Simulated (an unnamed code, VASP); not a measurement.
# GeS in two plane-wave programs, part 2 of 2

One calculation is typed for both programs; each brings its own data sets. How far apart do they land? Of the first pair: The structure shown is the start of the unnamed-code relaxation below; VASP solves that cell, so the two are compared at the walk's first step.

VASP 6.6.1 and the unnamed code.

So far: Starting point; the unnamed code: relaxation, PBE; VASP: single point, PBE, start cell, pair 1.

### Step 3. VASP: single point, PBE, start cell, pair 1 (continued)

Level of this step: PBE; plane waves and PAW (Ge_d, S) (VASP).

Numbers of over 12 decimals in the logs are rounded to 6 here.

Parts of OUTCAR (step 3):

```text
ion  position               nearest neighbor table
   1  0.891  0.000  0.368-   3 2.40   4 2.44   4 2.44
   2  0.391  0.500  0.278-   4 2.40   3 2.44   3 2.44
   3  0.000  0.000  0.288-   1 2.40   2 2.44   2 2.44
   4  0.500  0.500  0.359-   2 2.40   1 2.44   1 2.44

  LATTYP: Found a simple orthorhombic cell.
 ALAT       =     3.6051250000
 B/A-ratio  =     1.1465968586
 C/A-ratio  =     8.0592101522

 Subroutine GETGRP returns: Found  4 space group operations
 (whereof  2 operations were pure point group operations)

The static configuration has the point symmetry C_1h.
 The point group associated with its full space group is C_2v.

 Found     16 irreducible k-points:

   k-points           NKPTS =     16   k-points in BZ     NKDIM =     16   number of bands    NBANDS=     26

   dimension x,y,z NGX =    28 NGY =   24 NGZ =  192
   dimension x,y,z NGXF=    56 NGYF=   48 NGZF=  384

   ENCUT  =  410.0 eV  30.13 Ry    5.49 a.u.   6.82  5.95 47.97*2*pi/ulx,y,z

   NELECT =      40.0000    total number of electrons

 k-points in reciprocal lattice and weights: Automatic mesh
   0.00000000  0.00000000  0.00000000       0.020
   0.14285714  0.00000000  0.00000000       0.041
   0.28571429  0.00000000  0.00000000       0.041
   0.42857143  0.00000000  0.00000000       0.041
   0.00000000  0.14285714  0.00000000       0.041
   0.14285714  0.14285714  0.00000000       0.082
   0.28571429  0.14285714  0.00000000       0.082
   0.42857143  0.14285714  0.00000000       0.082
   0.00000000  0.28571429  0.00000000       0.041
[...]
0.28571429  0.42857143  0.00000000       0.082
   0.42857143  0.42857143  0.00000000       0.082

 dipolmoment           0.000000      0.000000      0.000000 electrons x Angstroem

 average (electrostatic) potential at core
       1 -81.8099       2 -81.8099       3 -94.3365       4 -94.3365

 E-fermi :  -2.1939

 k-point     1 :       0.0000    0.0000    0.0000
  band No.  band energies     occupation
    ...
     16      -6.8208      2.00000
     17      -6.2133      2.00000
     18      -4.8411      2.00000
     19      -4.6587      2.00000
     20      -2.8801      2.00000
     21      -1.5546      0.00001
     22       0.0051      0.00000
     23       0.9009      0.00000
     24       1.2016      0.00000
     25       1.8043      0.00000
    ...

 k-point     2 :       0.1429    0.0000    0.0000
  band No.  band energies     occupation
    ...
     16      -6.3596      2.00000
     17      -6.0946      2.00000
     18      -4.6405      2.00000
     19      -4.1718      2.00000
     20      -3.2087      2.00000
     21      -1.3024      0.00000
     22       0.2165      0.00000
     23       0.4202      0.00000
     24       1.3785      0.00000
     25       1.3795      0.00000
    ...

 k-point     3 :       0.2857    0.0000    0.0000
  band No.  band energies     occupation
    ...
     16      -5.7622      2.00000
     17      -5.5198      2.00000
     18      -4.6591      2.00000
     19      -3.8128      2.00000
     20      -3.0982      2.00000
     21      -0.7309      0.00000
     22      -0.5512      0.00000
     23       0.4924      0.00000
     24       0.6368      0.00000
     25       1.7618      0.00000
    ...

  Total        2.5085137      2.7105999      0.6716435      0.0000000      0.0000000      0.0000000
  in kB        9.2824548     10.0302506      2.4853363      0.0000000      0.0000000      0.0000000
  external PRESSURE =       7.2660139 kB  Pullay stress =       0.0000000 kB

  energy-cutoff  :      410.00
  volume of cell :      432.98
      direct lattice vectors                 reciprocal lattice vectors
     4.133625000  0.000000000  0.000000000     0.241918413  0.000000000  0.000000000
     0.000000000  3.605125000  0.000000000     0.000000000  0.277382892  0.000000000
     0.000000000  0.000000000 29.054460000     0.000000000  0.000000000  0.034418124

 POSITION                                       TOTAL-FORCE (eV/Angst)
 -----------------------------------------------------------------------------------
      3.68306      0.00000     10.70552         0.140497      0.000000      0.155143
      1.61625      1.80256      8.07830         0.140497      0.000000     -0.155143
      0.00000      0.00000      8.35324        -0.140497      0.000000     -0.187573
      2.06681      1.80256     10.43058        -0.140497      0.000000      0.187573
 -----------------------------------------------------------------------------------
    total drift:                                0.001311     -0.000524     -0.000212

  FREE ENERGIE OF THE ION-ELECTRON SYSTEM (eV)
  ---------------------------------------------------
  free  energy   TOTEN  =       -18.0864574609 eV

  energy  without entropy=      -18.0864572824  energy(sigma->0) =      -18.08645737

 vacuum level on the upper side and lower side of the slab         1.830         1.830

 total charge
# of ion       s       p       d       tot
------------------------------------------
    1        1.315   0.825  10.042  12.182
    2        1.315   0.825  10.042  12.182
    3        1.352   2.360   0.000   3.712
    4        1.352   2.360   0.000   3.712
--------------------------------------------------
tot          5.334   6.370  20.084  31.789

[... 3 further parts left out ...]
```

### Step 4. Comparison

Known differences besides the potentials themselves: the unnamed code cuts the interaction across the vacuum, VASP repeats the sheet with a dipole correction (LDIPOL); the cutoff is 420 eV in the unnamed code and 410 eV in VASP. Total energies have different zeros and are not compared.

Forces (eV/Å; atoms numbered as in POSCAR):

```
atom        unnamed x, y, z           VASP x, y, z
 Ge1    0.136, 0.000, 0.160    0.140, 0.000, 0.155
 Ge2   0.136, 0.000, -0.160   0.140, 0.000, -0.155
  S3  -0.136, 0.000, -0.187  -0.140, 0.000, -0.188
  S4   -0.136, 0.000, 0.187   -0.140, 0.000, 0.188
```

The forces differ by 3.2 meV/Å r.m.s., which is 2.5 % of the r.m.s. force of 0.128 eV/Å (both taken over all components). Where the cell holds vacuum, a pressure given here is an average over it and none of the material.

### Step 5. The unnamed code: relaxation, PBE

This run makes the geometry at which the two programs are then compared.

The structure compared here is the end of the unnamed-code relaxation.

This is the run of step 2 again, met here at its other cell.

### Step 6. VASP: single point, PBE, relaxed cell, pair 2

The same cell, functional, mesh and smearing now go to VASP, with its own data sets.

File INCAR:

```
SYSTEM = GeS
PREC = Accurate
ENCUT = 410
EDIFF = 1E-06
NELM = 120
ISMEAR = -1
SIGMA = 0.05
LREAL = .FALSE.
ALGO = Normal
GGA = PE
NBANDS = 26
LORBIT = 11
LWAVE = .FALSE.
LCHARG = .FALSE.
ISIF = 2
LDIPOL = .TRUE.
IDIPOL = 3
DIPOL = 0.5 0.5 0.323
LVHAR = .TRUE.
LASPH = .TRUE.
GGA_COMPAT = .FALSE.
EFERMI = MIDGAP
NELMDL = -8
KPAR = 2
```

File POSCAR:

```
GeS
1.0
    4.5194531537      0.0000000000      0.0000000000
    0.0000000000      3.6413410210      0.0000000000
    0.0000000000      0.0000000000     29.0544603309
Ge S
2 2
Direct
    0.8769517737      0.0000000000      0.3674792879
    0.3769517737      0.5000000000      0.2790245461
    0.0140482263      0.0000000000      0.2868122577
    0.5140482263      0.5000000000      0.3596915764
```

File KPOINTS:

```
Automatic mesh
0
Gamma
7 7 1
0 0 0
```

Potentials, in the order of the species: Ge_d and S (PBE family, release 64).

Command:

```sh
mpirun -np 2 vasp_std
```

Log:

```text
[... set-up lines as in an earlier step ...]
 entering main loop
       N       E                     dE             d eps       ncg     rms          rms(c)
DAV:   1     0.271848036562E+03    0.27185E+03   -0.16479E+04   960   0.129E+03
DAV:   2     0.234252393061E+02   -0.24842E+03   -0.24266E+03  1164   0.268E+02
DAV:   3    -0.171498773275E+02   -0.40575E+02   -0.40421E+02  1218   0.125E+02
DAV:   4    -0.186512785320E+02   -0.15014E+01   -0.14966E+01  1050   0.305E+01
[...]
DAV:  24    -0.181932813646E+02   -0.69951E-05   -0.24137E-07   708   0.130E-03    0.421E-04
DAV:  25    -0.181932830683E+02   -0.17037E-05   -0.27123E-08   768   0.745E-04    0.255E-04
DAV:  26    -0.181932839056E+02   -0.83730E-06   -0.96107E-09   670   0.553E-04
   1 F= -.18193284E+02 E0= -.18193284E+02  d E =-.214115E-08
```

From OUTCAR (step 6):

```text
  Total       -0.0753705     -0.1228200     -0.1421763      0.0000000      0.0000000      0.0000000
  in kB       -0.2525525     -0.4115470     -0.4764064      0.0000000      0.0000000      0.0000000
  external PRESSURE =      -0.3801687 kB  Pullay stress =       0.0000000 kB

 POSITION                                       TOTAL-FORCE (eV/Angst)
 -----------------------------------------------------------------------------------
      3.96334      0.00000     10.67691         0.009165      0.000000     -0.002801
      1.70362      1.82067      8.10691         0.009165      0.000000      0.002801
      0.06349      0.00000      8.33318        -0.009165      0.000000      0.002639
      2.32322      1.82067     10.45064        -0.009165      0.000000     -0.002639
 -----------------------------------------------------------------------------------
    total drift:                                0.000753      0.000000      0.000834

  FREE ENERGIE OF THE ION-ELECTRON SYSTEM (eV)
  ---------------------------------------------------
  free  energy   TOTEN  =       -18.1932839056 eV

  energy  without entropy=      -18.1932839035  energy(sigma->0) =      -18.19328390

[... 1 part as in an earlier step ...]

[... 2 further parts left out ...]
[key lines of the parts left out:]
E-fermi :  -2.5383
```

### Step 7. Comparison

Both answers:

```
              quantity  unnamed  VASP  difference
gap on the k mesh (eV)   1.804  1.809      -0.006
```

The largest component of a force difference here is 7 meV/Å. A gap on the mesh is an upper bound, since the band edges may lie between its points. Where the cell holds vacuum, a pressure given here is an average over it and none of the material.

### Step 8. Results

- r.m.s. force difference (single point, PBE, start cell, pair 1): 3.2 meV/Å
- difference in gap on the k mesh (single point, PBE, relaxed cell, pair 2): -0.0058 eV

The r.m.s. force difference is 3.2 meV/Å (single point, PBE, start cell, pair 1), within the 12 meV/Å picked in this series as the mark of a large difference. Such differences can come from data sets, numerical settings and the points named under the comparisons, not from the functional's error against experiment.

[Lines on the potential files, build, host, timing and source positions are cut from VASP's logs without a mark.]

[Logs are printed without paths, hosts, clocks, repeated set-up lines and the standing remarks that a program may print on its own settings, such as how far it seeks lower states.]

[Hosts, paths, dates, database ids (printed as entryN), source tags and the programs' standing remarks are cut or masked in the printed files.]

[VASP runs that did not converge can be left out without a line of their own.]
